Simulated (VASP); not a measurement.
A run of VASP 6.6.1:

Contents of INCAR:

```
SYSTEM = HfSi17N24
PREC = Accurate
ENCUT = 520
EDIFF = 1E-8
ISMEAR = -1
SIGMA = 0.01
LREAL = Auto
LASPH = .TRUE.
NELM = 100
ALGO = Fast
ISIF = 2
LWAVE = .FALSE.
LCHARG = .FALSE.
GGA = PE
LEFG = .TRUE.
NELECT = 199.0
NBANDS = 126
```

Contents of KPOINTS:

```
Automatic mesh
0
G
  3 3 2
  0 0 0
```

File POSCAR:

```
HfSi17N24
1.0
    7.6044000000      0.0000000000      0.0000000000
   -3.8022000000      6.5856035805      0.0000000000
    0.0000000000      0.0000000000      8.7189000000
Hf Si N
1 17 24
Direct
    0.7684770000      0.1745570000      0.0833333333
    0.7684770000      0.1745570000      0.4166666667
    0.7684770000      0.1745570000      0.7500000000
    0.5939200000      0.7684770000      0.2500000000
    0.5939200000      0.7684770000      0.5833333333
    0.5939200000      0.7684770000      0.9166666667
    0.8254430000      0.5939200000      0.0833333333
    0.8254430000      0.5939200000      0.4166666667
    0.8254430000      0.5939200000      0.7500000000
    0.2315230000      0.8254430000      0.2500000000
    0.2315230000      0.8254430000      0.5833333333
    0.2315230000      0.8254430000      0.9166666667
    0.4060800000      0.2315230000      0.0833333333
    0.4060800000      0.2315230000      0.4166666667
    0.4060800000      0.2315230000      0.7500000000
    0.1745570000      0.4060800000      0.2500000000
    0.1745570000      0.4060800000      0.5833333333
    0.1745570000      0.4060800000      0.9166666667
    0.0305000000      0.3302400000      0.0833333333
    0.0305000000      0.3302400000      0.4166666667
    0.0305000000      0.3302400000      0.7500000000
    0.7002600000      0.0305000000      0.2500000000
    0.7002600000      0.0305000000      0.5833333333
    0.7002600000      0.0305000000      0.9166666667
    0.6697600000      0.7002600000      0.0833333333
    0.6697600000      0.7002600000      0.4166666667
    0.6697600000      0.7002600000      0.7500000000
    0.9695000000      0.6697600000      0.2500000000
    0.9695000000      0.6697600000      0.5833333333
    0.9695000000      0.6697600000      0.9166666667
    0.2997400000      0.9695000000      0.0833333333
    0.2997400000      0.9695000000      0.4166666667
    0.2997400000      0.9695000000      0.7500000000
    0.3302400000      0.2997400000      0.2500000000
    0.3302400000      0.2997400000      0.5833333333
    0.3302400000      0.2997400000      0.9166666667
    0.6666666667      0.3333333333      0.0833333333
    0.6666666667      0.3333333333      0.4166666667
    0.6666666667      0.3333333333      0.7500000000
    0.3333333333      0.6666666667      0.2500000000
    0.3333333333      0.6666666667      0.5833333333
    0.3333333333      0.6666666667      0.9166666667
```

Potentials or basis: VASP PAW PBE potentials, release 64 (Hf_pv, Si, N).

The run is started by

```sh
$ cat potpaw_PBE.64/Hf_pv/POTCAR potpaw_PBE.64/Si/POTCAR potpaw_PBE.64/N/POTCAR > POTCAR
$ mpirun -np 1 vasp_std > vasp.out
```

Hardware: 1 thread of Intel(R) Xeon(R) 6975P-C (Granite Rapids) (shared host).

Task: Estimate the wall time of this run.

Result: Run time: 18 min on 1 thread of Intel(R) Xeon(R) 6975P-C (Granite Rapids), with other jobs on the host, peak memory 0.75 GiB. Counts: scf iterations 22, k points 10.
